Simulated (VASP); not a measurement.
# MgS (P6_3mc) in VASP: single point with LDA

Aim: the single point of MgS with LDA.

Everything below comes from runs of VASP 6.6.1. Logs are shortened: lines on timing, memory, paths and dates and some standing lists are left out, and cuts for length are marked.

### Step 1. The cell of the first run

It takes space group P6_3mc (No. 186, hexagonal). Conventional cell: a = 3.985 Å, b = 3.985 Å, c = 6.359 Å, α = 90.00°, β = 90.00°, γ = 120.00°. Mg (site symmetry 3m) is surrounded by 4 S at 2.42 to 2.43 Å. S (site symmetry 3m) is surrounded by 4 Mg at 2.42 to 2.43 Å.

The cell comes from a database or a generator and needn't be the stable form of this composition.

### Step 2. Single point, LDA (cell charge 0.6 on a uniform background (positive: holes))

Contents of INCAR:

```
SYSTEM = MgS
PREC = Accurate ; ENCUT = 520
EDIFF = 1E-6 ; ISMEAR = -1
SIGMA = 0.1 ; LREAL = .FALSE.
LASPH = .TRUE. ; NELM = 60
ALGO = Normal ; ISIF = 2
LWAVE = .FALSE. ; LCHARG = .TRUE.
LELF = .TRUE. ; LVHAR = .TRUE.
NELECT = 15.4 ; NBANDS = 16
```

Contents of KPOINTS:

```
Automatic mesh
0
G
  12 12 6
  0 0 0
```

Contents of POSCAR:

```
MgS
1.0
    3.9849427035      0.0000000000      0.0000000000
   -1.9924713518      3.4510616139      0.0000000000
    0.0000000000      0.0000000000      6.3593168386
Mg S
2 2
Direct
    0.6666666667      0.3333333333      0.4965777203
    0.3333333333      0.6666666667      0.9965777203
    0.3333333333      0.6666666667      0.3784212797
    0.6666666667      0.3333333333      0.8784212797
```

Potentials or basis: VASP PAW LDA potentials, release 64 (Mg, S).

On the command line:

```sh
$ cat potpaw_LDA.64/Mg/POTCAR potpaw_LDA.64/S/POTCAR > POTCAR
$ mpirun -np 1 vasp_std > vasp.out
```

OUTCAR:

```text
SYSTEM = MgS
   PREC = Accurate
   ENCUT = 520
   EDIFF = 1E-6
   ISMEAR = -1
   LREAL = .FALSE.
   LASPH = .TRUE.
   NELM = 60
   ISIF = 2
   NELECT = 15.4

 ion  position               nearest neighbor table
   1  0.667  0.333  0.497-   3 2.42   3 2.42   3 2.42   4 2.43
   2  0.333  0.667  0.997-   4 2.42   4 2.42   4 2.42   3 2.43
   3  0.333  0.667  0.378-   1 2.42   1 2.42   1 2.42   2 2.43
   4  0.667  0.333  0.878-   2 2.42   2 2.42   2 2.42   1 2.43

  LATTYP: Found a hexagonal cell.
 ALAT       =     3.9849427035
 C/A-ratio  =     1.5958364553

  Lattice vectors:

 A1 = (   3.9849427035,   0.0000000000,   0.0000000000)
 A2 = (  -1.9924713518,   3.4510616139,   0.0000000000)
 A3 = (   0.0000000000,   0.0000000000,   6.3593168386)

Analysis of symmetry for initial positions (statically):
=====================================================================
 Subroutine PRICEL returns:
 Original cell was already a primitive cell.

 Routine SETGRP: Setting up the symmetry group for a
 hexagonal supercell.

 Subroutine GETGRP returns: Found 12 space group operations
 (whereof  6 operations were pure point group operations)
 out of a pool of 24 trial point group operations.

The static configuration has the point symmetry C_3v.
 The point group associated with its full space group is C_6v.

Analysis of symmetry for dynamics (positions and initial velocities):
=====================================================================
 Subroutine PRICEL returns:
 Original cell was already a primitive cell.

 Routine SETGRP: Setting up the symmetry group for a
 hexagonal supercell.

 Subroutine GETGRP returns: Found 12 space group operations
 (whereof  6 operations were pure point group operations)
 out of a pool of 24 trial point group operations.

The dynamic configuration has the point symmetry C_3v.
 The point group associated with its full space group is C_6v.

 Subroutine INISYM returns: Found 12 space group operations
 (whereof  6 operations are pure point group operations),
 and found     1 'primitive' translations

----------------------------------------------------------------------------------------

                                     Primitive cell

  volume of cell :      87.4551

  direct lattice vectors                    reciprocal lattice vectors
     3.984942703  0.000000000  0.000000000     0.250944637  0.144882954  0.000000000
    -1.992471352  3.451061614  0.000000000     0.000000000  0.289765907  0.000000000
     0.000000000  0.000000000  6.359316839     0.000000000  0.000000000  0.157249595

  length of vectors
     3.984942703  3.984942704  6.359316839     0.289765907  0.289765907  0.157249595

  position of ions in fractional coordinates (direct lattice)
     0.666666667  0.333333333  0.496577720
     0.333333333  0.666666667  0.996577720
     0.333333333  0.666666667  0.378421280
     0.666666667  0.333333333  0.878421280

  ion indices of the primitive-cell ions
   primitive index   ion index
                 1           1
                 2           2
                 3           3
                 4           4

----------------------------------------------------------------------------------------

 KPOINTS: Automatic mesh

Automatic generation of k-mesh.
 Grid dimensions read from file:
 generate k-points for:   12   12    6

 Generating k-lattice:

  Cartesian coordinates                     Fractional coordinates (reciprocal lattice)
     0.020912053  0.012073579  0.000000000     0.083333333 -0.000000000  0.000000000
     0.000000000  0.024147159  0.000000000     0.000000000  0.083333333  0.000000000
     0.000000000  0.000000000  0.026208266     0.000000000  0.000000000  0.166666667

  Length of vectors
     0.024147159  0.024147159  0.026208266

  Shift w.r.t. Gamma in fractional coordinates (k-lattice)
     0.000000000  0.000000000  0.000000000

 Subroutine IBZKPT returns following result:
 ===========================================

 Found     76 irreducible k-points:

 Following reciprocal coordinates:
            Coordinates               Weight
  0.000000  0.000000  0.000000      1.000000
  0.083333  0.000000  0.000000      6.000000
  0.166667  0.000000  0.000000      6.000000
  0.250000  0.000000  0.000000      6.000000
  0.333333 -0.000000  0.000000      6.000000
  0.416667  0.000000  0.000000      6.000000
[... 16 lines left out ...]
  0.250000  0.000000  0.166667     12.000000
  0.333333 -0.000000  0.166667     12.000000
 [... further k-points ...]
   k-points           NKPTS =     76   k-points in BZ     NKDIM =     76   number of bands    NBANDS=     16
   number of dos      NEDOS =    301   number of ions     NIONS =      4
   total plane-waves  NPLWV =  43200
   dimension x,y,z NGX =    30 NGY =   30 NGZ =   48
   dimension x,y,z NGXF=    60 NGYF=   60 NGZF=   96
   ions per type =               2   2
   NGX,Y,Z   is equivalent  to a cutoff of  12.52, 12.52, 12.55 a.u.
   NGXF,Y,Z  is equivalent  to a cutoff of  25.03, 25.03, 25.10 a.u.
 SYSTEM =  MgS
   PREC   = accura    normal or accurate (medium, high low for compatibility)
   ISTART =      0    job   : 0-new  1-cont  2-samecut
   ICHARG =      2    charge: 1-file 2-atom 10-const
   ISPIN  =      1    spin polarized calculation?
   LNONCOLLINEAR =      F non collinear calculations
   LSORBIT =      F    spin-orbit coupling
   LASPH  =      T    aspherical Exc in radial PAW
   ENCUT  =  520.0 eV  38.22 Ry    6.18 a.u.   7.41  7.41 11.82*2*pi/ulx,y,z
   NELM   =     60;   NELMIN=  2; NELMDL= -5     # of ELM steps
   EDIFF  = 0.1E-05   stopping-criterion for ELM
   LREAL  =      F    real-space projection
   EDIFFG = 0.1E-04   stopping-criterion for IOM
   NSW    =      0    number of steps for IOM
   IBRION =     -1    ionic relax: 0-MD 1-quasi-New 2-CG
   NFREE  =      0    steps in history (QN), initial steepest desc. (CG)
   ISIF   =      2    stress and relaxation
   ISYM   =      2    0-nonsym 1-usesym 2-fastsym
   POTIM  = 0.5000    time-step for ionic-motion
   TEBEG  =    0.0;   TEEND  =   0.0 temperature during run
   PSTRESS=    0.0 pullay stress
   NELECT =      15.4000    total number of electrons
   NUPDOWN=      -1.0000    fix difference up-down
   EMIN   =  10.00;   EMAX   =-10.00  energy-range for DOS
   EFERMI =   0.00;   METHOD = LEGACY
   ISMEAR =    -1;   SIGMA  =   0.10  broadening in eV -4-tet -1-fermi 0-gaus
   EFERMI_NEDOS =   21; number of points for ismear=-14 and -15
   IALGO  =     38    algorithm
   IMIX   =      4    mixing-type and parameters
     AMIX     =   0.40;   BMIX     =  1.00
     AMIX_MAG =   1.60;   BMIX_MAG =  1.00
  volume/ion in A,a.u.               =      21.86       147.54
  Fermi-wavevector in a.u.,A,eV,Ry     =   0.917600  1.734012 11.455962  0.841989
  Thomas-Fermi vector in A             =   2.042587
   LORBIT       =      0    0 simple, 1 ext, 2 COOP (PROOUT), +10 PAW based schemes
   GGA     = CA    functional components
   LHFCALC =     F    Hartree Fock is set to
   AEXX    =    0.0000 exact exchange contribution
   IVDW    =     0    specifies the selected vdW correction
   LEPSILON=     F    determine dielectric tensor
   LRPA    =     F    only Hartree local field effects (RPA)
 non-spin polarized calculation
  energy-cutoff  :      520.00
  volume of cell :       87.46
 maximum number of plane-waves:      2406
 NGX is ok and might be reduce to    30
   NGX = 15   NGY = 15   NGZ = 23

 number of electron      15.4000002 magnetization

 Free energy of the ion-electron system (eV)
  ---------------------------------------------------
  ext. energy  EPLUGINS =         0.00000000
  ---------------------------------------------------
  free energy    TOTEN  =       -19.42368737 eV

  energy without entropy =      -19.31065089  energy(sigma->0) =      -19.36716913

 E-fermi :   0.7677     XC(G=0):  -8.7642

 val. band max:        0.7664958065   @ k =   0.2500   0.0000   0.0000
 cond. band min:       0.7790162349   @ k =   0.2500   0.0000   0.0000
 fundamental gap:      0.0125204284
 Fermi energy:         0.7677324488

 k-point     1 :       0.0000    0.0000    0.0000
  band No.  band energies     occupation
      1     -10.4301      2.00000
      2      -9.6634      2.00000
      3      -2.2214      2.00000
      4       0.5007      1.87055
      5       0.5007      1.87055
      6       0.9250      0.34376
[... 8 lines left out ...]
     15       9.7688      0.00000
     16      10.3977      0.00000

 k-point     2 :       0.0833    0.0000    0.0000
  band No.  band energies     occupation
      1     -10.3942      2.00000
      2      -9.6453      2.00000
      3      -2.1660      2.00000
      4       0.2770      1.98532
      5       0.4404      1.92704
      6       0.6790      1.41652
[... 8 lines left out ...]
     15       9.9253      0.00000
     16       9.9901      0.00000

 k-point     3 :       0.1667    0.0000    0.0000
  band No.  band energies     occupation
      1     -10.2914      2.00000
      2      -9.5970      2.00000
      3      -2.0045      2.00000
      4      -0.2665      1.99994
      5       0.1411      1.99621
      6       0.2930      1.98280
[... 8 lines left out ...]
     15       9.9083      0.00000
     16       9.9639      0.00000

 k-point     4 :       0.2500    0.0000    0.0000
  band No.  band energies     occupation
      1     -10.1376      2.00000
      2      -9.5357      2.00000
      3      -1.7544      2.00000
      4      -0.8928      2.00000
      5      -0.4378      1.99999
      6       0.1182      1.99698
[... 8 lines left out ...]
     15       9.9399      0.00000
     16      10.4055      0.00000
[... 324 lines left out ...]
 k-point    22 :       0.1667    0.0000    0.1667
  band No.  band energies     occupation
      1     -10.2506      2.00000
      2      -9.6506      2.00000
      3      -1.8762      2.00000
      4      -0.2268      1.99990
      5      -0.0044      1.99911
      6       0.3270      1.97592
[... 8 lines left out ...]
     15      10.0395      0.00000
     16      10.0584      0.00000

 k-point    23 :       0.2500    0.0000    0.1667
  band No.  band energies     occupation
      1     -10.1013      2.00000
      2      -9.5807      2.00000
      3      -1.7131      2.00000
      4      -0.8107      2.00000
      5      -0.5251      2.00000
      6       0.1568      1.99556
[... 8 lines left out ...]
     15      10.1203      0.00000
     16      10.5040      0.00000

 k-point    24 :       0.3333   -0.0000    0.1667
  band No.  band energies     occupation
      1      -9.9307      2.00000
      2      -9.5202      2.00000
      3      -1.7225      2.00000
      4      -1.2062      2.00000
      5      -0.8486      2.00000
      6       0.0053      1.99902
[... 8 lines left out ...]
     15      10.2475      0.00000
     16      11.4198      0.00000

 [... further k-points ...]
[... 5 lines left out ...]
  --------------------------------------------------------------------------------------
  -------------------------------------------------------------------------------------
  Total       -3.8785531     -3.8785531     -4.2108009      0.0000000     -0.0000000      0.0000000
  in kB      -71.0550700    -71.0550700    -77.1418475      0.0000000     -0.0000000      0.0000000
  external PRESSURE =     -73.0839958 kB  Pullay stress =       0.0000000 kB

 VOLUME and BASIS-vectors are now :
 -----------------------------------------------------------------------------
  energy-cutoff  :      520.00
  volume of cell :       87.46
      direct lattice vectors                 reciprocal lattice vectors
     3.984942703  0.000000000  0.000000000     0.250944637  0.144882954  0.000000000
    -1.992471352  3.451061614  0.000000000     0.000000000  0.289765907  0.000000000
     0.000000000  0.000000000  6.359316839     0.000000000  0.000000000  0.157249595

 POSITION                                       TOTAL-FORCE (eV/Angst)
 -----------------------------------------------------------------------------------
      1.99247      1.15035      3.15790        -0.000000      0.000000     -0.050609
     -0.00000      2.30071      6.33755        -0.000000     -0.000000     -0.050609
     -0.00000      2.30071      2.40650         0.000000     -0.000000      0.050609
      1.99247      1.15035      5.58616        -0.000000      0.000000      0.050609
 -----------------------------------------------------------------------------------
    total drift:                               -0.000000      0.000000      0.000247

  FREE ENERGIE OF THE ION-ELECTRON SYSTEM (eV)
  ---------------------------------------------------
  free  energy   TOTEN  =       -19.4236873685 eV

  energy  without entropy=      -19.3106508873  energy(sigma->0) =      -19.36716913
```

Wall time 51 s (1 thread of Intel Xeon 6975P-C (Granite Rapids), shared host); peak memory 0.23 GiB.

What came out:

```
Free energy            : -19.4237 eV
Largest force          : 0.051 eV/Å
Band gap on the k mesh : none (metal or under the smearing width)
```

Forces on the atoms (eV/Å):
```
Mg   0.000  0.000 -0.051
Mg   0.000  0.000 -0.051
S    0.000  0.000  0.051
S    0.000  0.000  0.051
```

Caveat: the cell carries a net charge on a neutralising background, which shifts energy and pressure; the cell is charged against a uniform background, so pressure and absolute levels hang on convention.
